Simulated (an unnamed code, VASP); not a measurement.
# Cross-check of TiC between VASP and the unnamed code, part 2 of 2

One calculation is typed for both programs; each brings its own data sets. How far apart do they land? Of the first pair: The structure shown is the end of the unnamed-code relaxation below.

VASP 6.6.1 and the unnamed code.

So far. Step 3 (VASP: single point, PBEsol): The run ends at a pressure of -12.76 GPa.

## (5) VASP: zone-centre phonons, PBEsol, pair 2

Level of this step: PBEsol; plane waves and PAW (C, Ti_sv) (VASP).

Second derivatives magnify differences that forces hide, and they need a tight electronic threshold. The cell compared in this pair holds 19.78 Å³, against 20.87 Å³ for the pair before.

Input file INCAR:

```
SYSTEM = TiC
PREC = Accurate
ENCUT = 600
EDIFF = 1E-08
NELM = 120
ISMEAR = 1
SIGMA = 0.2
LREAL = .FALSE.
ALGO = Normal
GGA = PS
NBANDS = 14
LASPH = .TRUE.
LORBIT = 11
LWAVE = .FALSE.
LCHARG = .FALSE.
ISIF = 2
IBRION = 8
GGA_COMPAT = .FALSE.
KPAR = 2
```

Input file POSCAR:

```
TiC
1.0
    0.0000000000      2.1464433170      2.1464433170
    2.1464433170      0.0000000000      2.1464433170
    2.1464433170      2.1464433170      0.0000000000
C Ti
1 1
Direct
    0.5000000000      0.5000000000      0.5000000000
    0.0000000000      0.0000000000      0.0000000000
```

Input file KPOINTS:

```
Automatic mesh
0
Gamma
16 16 16
0 0 0
```

The projector-augmented-wave data sets are C and Ti_sv (PBE family, release 64).

Launch:

```console
mpirun -np 2 vasp_std
```

Numbers of over 12 decimals in the logs are rounded to 6 here.

The program printed:

```text
[banner, memory and clock lines left out]
running    2 mpi-ranks, on    1 nodes
[...]
[... a notice as in an earlier step ...]

 LDA part: xc-table for (Slater+PW92), standard interpolation
 POSCAR, INCAR and KPOINTS ok, starting setup
[...]
entering main loop
       N       E                     dE             d eps       ncg     rms          rms(c)
DAV:   1     0.127969949218E+03    0.12797E+03   -0.89194E+03  4068   0.151E+03
DAV:   2    -0.163089336429E+02   -0.14428E+03   -0.13550E+03  4312   0.372E+02
DAV:   3    -0.247856718857E+02   -0.84767E+01   -0.82729E+01  5298   0.865E+01
DAV:   4    -0.251525603873E+02   -0.36689E+00   -0.36661E+00  5178   0.165E+01
[...]
DAV:  14    -0.198021015468E+02    0.57161E-06   -0.45216E-07  5280   0.864E-03    0.227E-03
DAV:  15    -0.198021014405E+02    0.10634E-06   -0.10495E-07  6436   0.436E-03    0.899E-04
DAV:  16    -0.198021014322E+02    0.82780E-08   -0.19392E-08  4222   0.212E-03
   1 F= -.19802101E+02 E0= -.19801967E+02  d E =-.402179E-03
[...]
RMM:  11    -0.118087170853E+00    0.16039E-06   -0.12873E-07 23018   0.763E-04    0.579E-05
RMM:  12    -0.118087233537E+00   -0.62683E-07   -0.10071E-08 22465   0.421E-04    0.112E-05
RMM:  13    -0.118087243522E+00   -0.99856E-08   -0.58075E-08 23761   0.226E-04    0.121E-05
 first order change of Fermi-energy   0.28508E-03
 force on displaced ion       1 direction 1 : -10.418   0.000   0.000
 Linear response progress:
  Degree of freedom:   2/  2
       N       E                     dE             d eps       ncg     rms          rms(c)
RMM:   1    -0.695512732386E+00   -0.69551E+00    0.57514E+00  9862   0.138E+02
RMM:   2    -0.668719057502E+00    0.26794E-01   -0.24412E-01 16582   0.500E+00    0.231E-01
RMM:   3    -0.667125350446E+00    0.15937E-02   -0.18641E-02 19455   0.117E+00    0.114E-01
RMM:   4    -0.666294845890E+00    0.83050E-03   -0.78941E-03 21259   0.525E-01    0.220E-02
[...]
RMM:  34    -0.667581330169E+00   -0.43096E-07   -0.10979E-07 16857   0.155E-04    0.128E-05
RMM:  35    -0.667581319321E+00    0.10849E-07   -0.84828E-08 13405   0.139E-04    0.143E-05
RMM:  36    -0.667581316670E+00    0.26509E-08   -0.69411E-08 10707   0.124E-04    0.152E-05
 first order change of Fermi-energy   0.68091E-04
 force on displaced ion       2 direction 1 : -10.426   0.000   0.000
 Linear response finished
```

From OUTCAR (step 5):

```text
  Total        0.0282667      0.0282667      0.0282667      0.0000000     -0.0000000     -0.0000000
  in kB        2.2897985      2.2897985      2.2897985      0.0000000     -0.0000000     -0.0000000
  external PRESSURE =       2.2897985 kB  Pullay stress =       0.0000000 kB

 POSITION                                       TOTAL-FORCE (eV/Angst)
 -----------------------------------------------------------------------------------
      2.14644      2.14644      2.14644        -0.000000      0.000000     -0.000000
      0.00000      0.00000      0.00000         0.000000     -0.000000      0.000000
 -----------------------------------------------------------------------------------
    total drift:                                0.000000     -0.000000     -0.000000

[... 2 further parts left out ...]
```

## (6) the unnamed code: zone-centre phonons, PBEsol, pair 2

The same cell, functional, mesh and smearing now go to the unnamed code, which takes its cutoff from its data sets.

The cell is taken from a series of runs on this material, whose earlier steps may have relaxed, scaled, displaced or heated it; both programs get it as it stands.

Input file input.yaml:

```yaml
crystal:
  lattice:
    - [0.0, 2.146443317, 2.146443317]
    - [2.146443317, 0.0, 2.146443317]
    - [2.146443317, 2.146443317, 0.0]
  atoms:
    - { symbol: C, position: [0.5, 0.5, 0.5] }
    - { symbol: Ti, position: [0.0, 0.0, 0.0] }
kpoints:
  mp_grid: { grid: [16, 16, 16] }
hamiltonian:
  xc: pbesol
  pseudopotentials: { kind: paw, paw: { folder: soft_1 }, xc_functional: pbe }
scf:
  occupations: { method: methfessel_paxton, width: 0.2 }
output:
  eigenvalues: true
phonons:
  method: dfpt
```

Launch:

```console
dft run input.yaml --threads 4 --pin off --max-ram 10240MiB --backend cpu --events-out ev --progress --plain --runs-dir out
```

The program printed:

```text
[...]
Crystal: 2 atoms, lattice volume = 19.778 Å³
Basis set: ecut = 420 eV, 387 PW (Γ), exchange–correlation on 48×48×48 points (8 copies of the dense FFT grid, shifted against one another)
Bands: 12, of which v1, the nominal top of the filled ones, is band 8 counted from 1 (7 counted from 0)
Symmetry: 48 space group operations
k-points: 349 of 4096 (irreducible under 8 space group operations, time reversal used)
[...]
k mesh reduced under 8 symmetry operations, with k and −k counted as one. Each operation leaves every solved perturbation unchanged. A smaller set is not used because it would not reduce the number of displacements times k-points to solve
  ASR residual: 2.634e-5 → 0.000e0 eV/Å²; symmetrization residual: 3.280e-7 eV/Å²
  ASR residual per site (eV/Å²): 2.63e-5 9.36e-7
  Γ frequencies (cm⁻¹): 0.00 0.00 0.00 542.50 542.50 542.50
  non-analytic LO–TO correction: not included (Born effective charges unavailable; polar crystals: no LO–TO splitting at Γ)
[key lines of the parts left out:]
SCF converged after 9 iterations
Free energy (F): -2722.424797 eV
Fermi energy:    14.968979 eV
```

Wall time 2.6 s (4 threads of AMD EPYC 9R45 (Zen 5), shared host); peak memory 0.63 GiB.

## (7) Differences

The two programs side by side:

| quantity | unnamed code | VASP | difference |
| --- | --- | --- | --- |
| optical mode 1 to 3 (cm⁻¹) | 542.5 | 543.2 | -0.13 % |

Modes are paired by rising frequency, not by their patterns, so a pair may set unlike modes beside each other; they are those without the splitting of longitudinal modes.

## (8) the unnamed code: zone-centre phonons, PBEsol, pair 3

Second derivatives magnify differences that forces hide, and they need a tight electronic threshold. The cell compared in this pair holds 18.58 Å³, against 19.78 Å³ for the pair before.

The cell is taken from a series of runs on this material, whose earlier steps may have relaxed, scaled, displaced or heated it; both programs get it as it stands.

input.yaml, the sections that differ from step 6:

```yaml
crystal:
  lattice:
    - [0.0, 2.0605855843, 2.1878300173]
    - [2.0605855843, 0.0, 2.1878300173]
    - [2.0605855843, 2.0605855843, 0.0]
  atoms:
    - { symbol: C, position: [0.5, 0.5, 0.5] }
    - { symbol: Ti, position: [0.0, 0.0, 0.0] }
# kpoints, hamiltonian, scf, output, phonons: as in step 6
```

The program printed:

```text
zone centre: on kpoints.mp_grid the ground state, and the responses unless they are solved on pairs of k-points, stand on 621 of the mesh's 4096 k-points, reduced under 8 symmetry operations, with k and −k counted as one. Each operation leaves every solved displacement unchanged or reverses it
[...]
Crystal: 2 atoms, lattice volume = 18.579 Å³
[...]
k-point 1: bands = [... 4 lower, 3.4270, 16.2044, 16.4441, 16.7893, 17.1317, 17.3131, 18.2099, 18.8327]
  k-point 2: bands = [... 4 lower, 3.7214, 15.3509, 15.5877, 15.9127, 17.2163, 17.3868, 18.5910, 19.9738]
  k-point 620: bands = [... 4 lower, 5.5768, 12.1551, 14.2038, 16.4850, 16.4850, 19.1858, 20.0648, 20.0648]
[...]
ASR residual: 8.018e-6 → 0.000e0 eV/Å²; symmetrization residual: 7.452e-7 eV/Å²
  ASR residual per site (eV/Å²): 8.02e-6 2.41e-6
  Γ frequencies (cm⁻¹): 0.00 0.00 0.00 502.13 659.85 659.85
[...]
[key lines of the parts left out:]
SCF converged after 9 iterations
Free energy (F): -2722.283215 eV
Fermi energy:    16.094531 eV
```

Wall time 6 s (4 threads of AMD EPYC 9R45 (Zen 5), shared host); peak memory 0.82 GiB.

## (9) VASP: zone-centre phonons, PBEsol, pair 3

The same cell, functional, mesh and smearing now go to VASP, with its own data sets.

INCAR is that of step 5.

Input file POSCAR:

```
TiC
1.0
    0.0000000000      2.0605855843      2.1878300173
    2.0605855843      0.0000000000      2.1878300173
    2.0605855843      2.0605855843      0.0000000000
C Ti
1 1
Direct
    0.5000000000      0.5000000000      0.5000000000
    0.0000000000      0.0000000000      0.0000000000
```

KPOINTS is that of step 5.

Launch:

```console
mpirun -np 2 vasp_std
```

The program printed:

```text
[... set-up lines as in an earlier step ...]
 entering main loop
       N       E                     dE             d eps       ncg     rms          rms(c)
DAV:   1     0.127690771366E+03    0.12769E+03   -0.89052E+03  9780   0.154E+03
DAV:   2    -0.161714034852E+02   -0.14386E+03   -0.13526E+03 10276   0.374E+02
DAV:   3    -0.244880994864E+02   -0.83167E+01   -0.81062E+01 12880   0.867E+01
DAV:   4    -0.248255681941E+02   -0.33747E+00   -0.33719E+00 12202   0.157E+01
[...]
DAV:  15    -0.196574868909E+02    0.69171E-07   -0.16561E-07 13914   0.569E-03    0.501E-04
DAV:  16    -0.196574868734E+02    0.17480E-07   -0.16078E-08 10408   0.127E-03    0.220E-04
DAV:  17    -0.196574868646E+02    0.87730E-08   -0.26842E-09  6014   0.710E-04
   1 F= -.19657487E+02 E0= -.19657547E+02  d E =0.181552E-03
 Linear response reoptimize wavefunctions to high precision
DAV:   1    -0.196574868628E+02    0.17956E-08   -0.24229E-10  6626   0.148E-04
DAV:   2    -0.196574868628E+02   -0.38654E-11   -0.62591E-11  5654   0.628E-05
 Linear response DOF=           4
 Linear response progress:
[...]
RMM:  33    -0.618782900139E+00   -0.48070E-08   -0.13139E-07 23746   0.175E-04    0.194E-05
RMM:  34    -0.618782900923E+00   -0.78373E-09   -0.14418E-07 25078   0.156E-04    0.203E-05
RMM:  35    -0.618782899506E+00    0.14177E-08   -0.10371E-07 18616   0.139E-04    0.215E-05
 first order change of Fermi-energy   0.29885E-03
 force on displaced ion       2 direction 1 : -15.399   0.000   0.000
 Linear response progress:
  Degree of freedom:   4/  4
       N       E                     dE             d eps       ncg     rms          rms(c)
RMM:   1    -0.736666435554E+00   -0.73667E+00    0.11844E+00  9910   0.133E+02
RMM:   2    -0.705359487411E+00    0.31307E-01   -0.23011E-01 16461   0.491E+00    0.247E-01
RMM:   3    -0.704691695370E+00    0.66779E-03   -0.19138E-02 19230   0.119E+00    0.122E-01
RMM:   4    -0.704400404033E+00    0.29129E-03   -0.79903E-03 21500   0.529E-01    0.205E-02
[...]
RMM:  27    -0.705947809553E+00   -0.23455E-07   -0.62898E-07 19014   0.357E-04    0.805E-05
RMM:  28    -0.705947780397E+00    0.29156E-07   -0.55294E-07 20042   0.317E-04    0.840E-05
RMM:  29    -0.705947753667E+00    0.26730E-07   -0.49298E-07 19033   0.280E-04    0.856E-05
 first order change of Fermi-energy  -0.13672E-02
 force on displaced ion       2 direction 3 :   0.000   0.000  -8.927
 Linear response finished
```

Hardware: 2 MPI ranks of AMD EPYC 7R43 (Zen 3), shared host.

OUTCAR, selected parts (step 9):

```text
  Total        3.6669350      3.6669350      0.0094981      0.0000000     -0.0000000     -0.0000000
  in kB      316.2196923    316.2196923      0.8190728      0.0000000     -0.0000000     -0.0000000
  external PRESSURE =     211.0861525 kB  Pullay stress =       0.0000000 kB

 POSITION                                       TOTAL-FORCE (eV/Angst)
 -----------------------------------------------------------------------------------
      2.06059      2.06059      2.18783         0.000000      0.000000     -0.000000
      0.00000      0.00000      0.00000         0.000000      0.000000      0.000000
 -----------------------------------------------------------------------------------
    total drift:                                0.000000     -0.000000     -0.000000

[... 2 further parts left out ...]
```

## (10) Differences

Compared:

| quantity | unnamed code | VASP | difference |
| --- | --- | --- | --- |
| optical mode 1 (cm⁻¹) | 502.1 | 502.3 | -0.03 % |
| optical mode 2 to 3 (cm⁻¹) | 659.9 | 660.1 | -0.04 % |

Modes are paired by rising frequency, not by their patterns, so a pair may set unlike modes beside each other; they are those without the splitting of longitudinal modes.

## (11) Summary of results

| Quantity | Value |
| --- | --- |
| difference in pressure (single point, PBEsol) | -0.14 GPa |
| r.m.s. difference of the optical zone-centre modes, each program's sorted by frequency (zone-centre phonons, PBEsol, pair 2) | 0.70 cm⁻¹ |
| r.m.s. difference of the optical zone-centre modes, each program's sorted by frequency (zone-centre phonons, PBEsol, pair 3) | 0.25 cm⁻¹ |

The difference in pressure is -0.14 GPa (single point, PBEsol), within the 1 GPa picked in this series as the mark of a large difference. How closely two codes agree says nothing of how well the functional describes the real material.

[Lines on the potential files, build, host, timing and source positions are cut from VASP's logs without a mark.]

[Logs are printed without paths, hosts, clocks, repeated set-up lines and the standing remarks that a program may print on its own settings, such as how far it seeks lower states.]

[Hosts, paths, dates, database ids (printed as entryN), source tags and the programs' standing remarks are cut or masked in the printed files.]

[VASP runs that did not converge can be left out without a line of their own.]
